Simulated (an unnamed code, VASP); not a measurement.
# AlRu in two plane-wave programs

Wanted: the spread between two codes on one cell, functional and k mesh. The cell is taken from a series of runs on this material, whose earlier steps may have relaxed, scaled, displaced or heated it; both programs get it as it stands.

Main program and level: unnamed code; plane waves, with VASP 6.6.1 beside it; PBEsol.

## Step 1: The structure

Symmetry: Pm-3m, No. 221, cubic system. Conventional cell: a = 2.946 Å, b = 2.946 Å, c = 2.946 Å, α = 90.00°, β = 90.00°, γ = 90.00°. Nearest to Al lie 8 Ru at 2.55 Å. Nearest to Ru lie 8 Al at 2.55 Å. Farther neighbours are not listed.

## Step 2: VASP: zone-centre phonons, PBEsol

Second derivatives magnify differences that forces hide, and they need a tight electronic threshold.

Lines of VASP's logs that name or quote its potential files are left out.

INCAR

```
SYSTEM = AlRu
PREC = Accurate
ENCUT = 500
EDIFF = 1E-08
NELM = 120
ISMEAR = 1
SIGMA = 0.2
LREAL = .FALSE.
ALGO = Normal
GGA = PS
NBANDS = 14
LASPH = .TRUE.
LORBIT = 11
LWAVE = .FALSE.
LCHARG = .FALSE.
ISIF = 2
IBRION = 8
GGA_COMPAT = .FALSE.
KPAR = 2
```

POSCAR

```
AlRu
1.0
    2.9459437248      0.0000000000      0.0000000000
    0.0000000000      2.9459437248      0.0000000000
    0.0000000000      0.0000000000      2.9459437248
Al Ru
1 1
Direct
    0.0000000000      0.0000000000      0.0000000000
    0.5000000000      0.5000000000      0.5000000000
```

KPOINTS

```
Automatic mesh
0
Gamma
16 16 16
0 0 0
```

Potentials, in the order of the species: Al and Ru_pv (PBE family, release 64).

Run with:

```
$ mpirun -np 2 vasp_std
```

Numbers of over 12 decimals in the logs are rounded to 6 here.

The log of the run:

```text
[banner, memory and clock lines left out]
running    2 mpi-ranks, on    1 nodes
 distrk:  each k-point on    1 cores,    2 groups
 distr:  one band on    1 cores,    1 groups

 POSCAR found type information on POSCAR AlRu
 POSCAR found :  2 types and       2 ions
|                                                                             |
|               ----> ADVICE to this user running VASP <----                  |
|                                                                             |
|     You enforced a specific xc type in the INCAR file but a different       |
|     [... a line on the potential file left out ...]
|     I HOPE YOU KNOW WHAT YOU ARE DOING!                                     |
|                                                                             |

 LDA part: xc-table for (Slater+PW92), standard interpolation
 POSCAR, INCAR and KPOINTS ok, starting setup
 FFT: planning ... GRIDC
 FFT: planning ... GRID_SOFT
 FFT: planning ... GRID
 WAVECAR not read
 entering main loop
       N       E                     dE             d eps       ncg     rms          rms(c)
DAV:   1     0.110297625190E+03    0.11030E+03   -0.92536E+03  4788   0.110E+03
DAV:   2    -0.144654563774E+02   -0.12476E+03   -0.11928E+03  5112   0.315E+02
DAV:   3    -0.162889090965E+02   -0.18235E+01   -0.18140E+01  5604   0.402E+01
DAV:   4    -0.163039285206E+02   -0.15019E-01   -0.15017E-01  5918   0.369E+00
DAV:   5    -0.163042090660E+02   -0.28055E-03   -0.28053E-03  5910   0.422E-01    0.146E+01
DAV:   6    -0.155890872911E+02    0.71512E+00   -0.29772E+00  4806   0.200E+01    0.251E+00
DAV:   7    -0.155183566748E+02    0.70731E-01   -0.21486E-01  5034   0.552E+00    0.232E+00
DAV:   8    -0.154997870658E+02    0.18570E-01   -0.19888E-02  5874   0.114E+00    0.219E-01
DAV:   9    -0.154995964136E+02    0.19065E-03   -0.70325E-04  5696   0.173E-01    0.148E-01
DAV:  10    -0.154995887425E+02    0.76711E-05   -0.32100E-05  5908   0.651E-02    0.206E-02
DAV:  11    -0.154995867595E+02    0.19830E-05   -0.45798E-06  5862   0.260E-02    0.648E-03
DAV:  12    -0.154995863404E+02    0.41910E-06   -0.87848E-08  5866   0.313E-03    0.348E-04
DAV:  13    -0.154995863548E+02   -0.14438E-07   -0.20384E-09  4374   0.413E-04    0.104E-04
DAV:  14    -0.154995863598E+02   -0.49833E-08   -0.30681E-10  4140   0.167E-04
   1 F= -.15499586E+02 E0= -.15499178E+02  d E =-.122651E-02
 Linear response reoptimize wavefunctions to high precision
DAV:   1    -0.154995863599E+02   -0.98453E-10   -0.51981E-11  4422   0.564E-05
 Linear response DOF=           2
 Linear response progress:
  Degree of freedom:   1/  2
       N       E                     dE             d eps       ncg     rms          rms(c)
RMM:   1    -0.675341744210E-02   -0.67534E-02    0.40223E-03 20813   0.116E+00
RMM:   2    -0.622487681315E-02    0.52854E-03   -0.44572E-04 17120   0.155E-01    0.626E-02
RMM:   3    -0.617253377012E-02    0.52343E-04   -0.17108E-04 16793   0.816E-02    0.298E-02
RMM:   4    -0.624599447404E-02   -0.73461E-04   -0.86668E-05 17927   0.546E-02    0.726E-03
RMM:   5    -0.625272894316E-02   -0.67345E-05   -0.25528E-06 17192   0.152E-02    0.187E-03
RMM:   6    -0.625611325753E-02   -0.33843E-05   -0.19773E-07 19461   0.396E-03    0.808E-04
RMM:   7    -0.625497931329E-02    0.11339E-05   -0.18852E-08 18145   0.112E-03    0.115E-04
RMM:   8    -0.625524451365E-02   -0.26520E-06   -0.23386E-09 19254   0.307E-04    0.747E-05
RMM:   9    -0.625533599568E-02   -0.91482E-07   -0.38272E-10 20609   0.974E-05    0.288E-05
RMM:  10    -0.625533849901E-02   -0.25033E-08   -0.60882E-10 20978   0.330E-05    0.254E-06
 first order change of Fermi-energy  -0.20322E-03
 force on displaced ion       1 direction 1 :  -9.186  -0.000   0.000
 Linear response progress:
  Degree of freedom:   2/  2
       N       E                     dE             d eps       ncg     rms          rms(c)
RMM:   1    -0.541305246856E+00   -0.54131E+00    0.37044E+00 11982   0.642E+01
RMM:   2    -0.649726802666E+00   -0.10842E+00   -0.11593E-01 16859   0.304E+00    0.164E-01
RMM:   3    -0.649717778220E+00    0.90244E-05   -0.20840E-03 19640   0.363E-01    0.921E-02
RMM:   4    -0.649082126682E+00    0.63565E-03   -0.22859E-04 19659   0.145E-01    0.228E-02
RMM:   5    -0.648991344020E+00    0.90783E-04   -0.18238E-05 20825   0.366E-02    0.969E-03
RMM:   6    -0.648932112610E+00    0.59231E-04   -0.18973E-06 21438   0.113E-02    0.127E-03
RMM:   7    -0.648929742379E+00    0.23702E-05   -0.21985E-06 21432   0.272E-03    0.373E-04
RMM:   8    -0.648930396661E+00   -0.65428E-06   -0.51671E-07 21884   0.108E-03    0.187E-04
RMM:   9    -0.648931466947E+00   -0.10703E-05   -0.20718E-07 22936   0.552E-04    0.638E-05
RMM:  10    -0.648932719750E+00   -0.12528E-05   -0.84146E-08 23097   0.322E-04    0.144E-05
RMM:  11    -0.648932614037E+00    0.10571E-06   -0.29196E-08 23783   0.211E-04    0.485E-06
RMM:  12    -0.648932584887E+00    0.29149E-07   -0.21343E-08 24009   0.165E-04    0.143E-06
RMM:  13    -0.648932550506E+00    0.34381E-07   -0.18755E-08 25382   0.138E-04    0.702E-07
RMM:  14    -0.648932562519E+00   -0.12013E-07   -0.20010E-08 23106   0.126E-04    0.549E-07
RMM:  15    -0.648932569038E+00   -0.65198E-08   -0.20641E-08 23506   0.119E-04    0.287E-07
 first order change of Fermi-energy   0.21474E-02
 force on displaced ion       2 direction 1 :  -9.188  -0.000   0.000
 Linear response finished
```

OUTCAR, selected parts (step 2):

```text
ion  position               nearest neighbor table
   1  0.000  0.000  0.000-   2 2.55   2 2.55   2 2.55   2 2.55   2 2.55   2 2.55   2 2.55   2 2.55

  LATTYP: Found a simple cubic cell.
 ALAT       =     2.9459437248

 Subroutine GETGRP returns: Found 48 space group operations
 (whereof 48 operations were pure point group operations)

The static configuration has the point symmetry O_h .

 Found    165 irreducible k-points:

   k-points           NKPTS =    165   k-points in BZ     NKDIM =    165   number of bands    NBANDS=     14

   dimension x,y,z NGX =    24 NGY =   24 NGZ =   24
   dimension x,y,z NGXF=    48 NGYF=   48 NGZF=   48

   ENCUT  =  500.0 eV  36.75 Ry    6.06 a.u.   5.37  5.37  5.37*2*pi/ulx,y,z

   NELECT =      17.0000    total number of electrons

 k-points in reciprocal lattice and weights: Automatic mesh
   0.00000000  0.00000000  0.00000000       0.000
   0.06250000  0.00000000  0.00000000       0.001
   0.12500000  0.00000000  0.00000000       0.001
   0.18750000  0.00000000  0.00000000       0.001
   0.25000000  0.00000000  0.00000000       0.001
   0.31250000  0.00000000  0.00000000       0.001
   0.37500000  0.00000000  0.00000000       0.001
   0.43750000  0.00000000  0.00000000       0.001
   0.50000000  0.00000000  0.00000000       0.001
[...]
0.50000000  0.50000000  0.43750000       0.001
   0.50000000  0.50000000  0.50000000       0.000

 average (electrostatic) potential at core
       1 -67.5296       2 -67.3657

  Total        1.1643052      1.1643052      1.1643052     -0.0000000     -0.0000000      0.0000000
  in kB       72.9632351     72.9632351     72.9632351     -0.0000000     -0.0000000      0.0000000
  external PRESSURE =      72.9632351 kB  Pullay stress =       0.0000000 kB

  energy-cutoff  :      500.00
  volume of cell :       25.57
      direct lattice vectors                 reciprocal lattice vectors
     2.945943725  0.000000000  0.000000000     0.339449797  0.000000000  0.000000000
     0.000000000  2.945943725  0.000000000     0.000000000  0.339449797  0.000000000
     0.000000000  0.000000000  2.945943725     0.000000000  0.000000000  0.339449797

 POSITION                                       TOTAL-FORCE (eV/Angst)
 -----------------------------------------------------------------------------------
      0.00000      0.00000      0.00000         0.000000      0.000000      0.000000
      1.47297      1.47297      1.47297         0.000000      0.000000      0.000000
 -----------------------------------------------------------------------------------
    total drift:                                0.000000     -0.000000     -0.000000

 Eigenvectors and eigenvalues of the dynamical matrix
 ----------------------------------------------------

   1 f  =   10.267904 THz    64.515147 2PiTHz  342.500427 cm-1    42.464622 meV
             X         Y         Z           dx          dy          dz
      0.000000  0.000000  0.000000     0.888407   -0.000000    0.000000
      1.472972  1.472972  1.472972    -0.459056    0.000000    0.000000

   2 f  =   10.267904 THz    64.515147 2PiTHz  342.500427 cm-1    42.464622 meV
             X         Y         Z           dx          dy          dz
      0.000000  0.000000  0.000000     0.000000    0.888407    0.000000
      1.472972  1.472972  1.472972     0.000000   -0.459056    0.000000

   3 f  =   10.267904 THz    64.515147 2PiTHz  342.500427 cm-1    42.464622 meV
             X         Y         Z           dx          dy          dz
      0.000000  0.000000  0.000000    -0.000000   -0.000000    0.888407
      1.472972  1.472972  1.472972     0.000000    0.000000   -0.459056

   4 f/i=    0.000348 THz     0.002189 2PiTHz    0.011621 cm-1     0.001441 meV
             X         Y         Z           dx          dy          dz
      0.000000  0.000000  0.000000    -0.000000   -0.459056   -0.000000
      1.472972  1.472972  1.472972    -0.000000   -0.888407    0.000000

   5 f/i=    0.000348 THz     0.002189 2PiTHz    0.011621 cm-1     0.001441 meV
             X         Y         Z           dx          dy          dz
      0.000000  0.000000  0.000000     0.000000    0.000000   -0.459056
      1.472972  1.472972  1.472972    -0.000000    0.000000   -0.888407

   6 f/i=    0.000348 THz     0.002189 2PiTHz    0.011621 cm-1     0.001441 meV
             X         Y         Z           dx          dy          dz
      0.000000  0.000000  0.000000     0.459056   -0.000000   -0.000000
      1.472972  1.472972  1.472972     0.888407   -0.000000    0.000000

 ELASTIC MODULI CONTR FROM IONIC RELAXATION (kBar)
 Direction    XX          YY          ZZ          XY          YZ          ZX
 --------------------------------------------------------------------------------
 XX           0.0000      0.0000      0.0000      0.0000      0.0000      0.0000
 YY           0.0000      0.0000      0.0000      0.0000      0.0000      0.0000
 ZZ           0.0000      0.0000      0.0000      0.0000      0.0000      0.0000
 XY           0.0000      0.0000      0.0000      0.0000      0.0000      0.0000
 YZ           0.0000      0.0000      0.0000      0.0000      0.0000      0.0000
 ZX           0.0000      0.0000      0.0000      0.0000      0.0000      0.0000
 --------------------------------------------------------------------------------
```

(Part 1 of 2 ends here.)

[Lines on the potential files, build, host, timing and source positions are cut from VASP's logs without a mark.]

[Logs are printed without paths, hosts, clocks, repeated set-up lines and the standing remarks that a program may print on its own settings, such as how far it seeks lower states.]

[Hosts, paths, dates, database ids (printed as entryN), source tags and the programs' standing remarks are cut or masked in the printed files.]

[VASP runs that did not converge can be left out without a line of their own.]
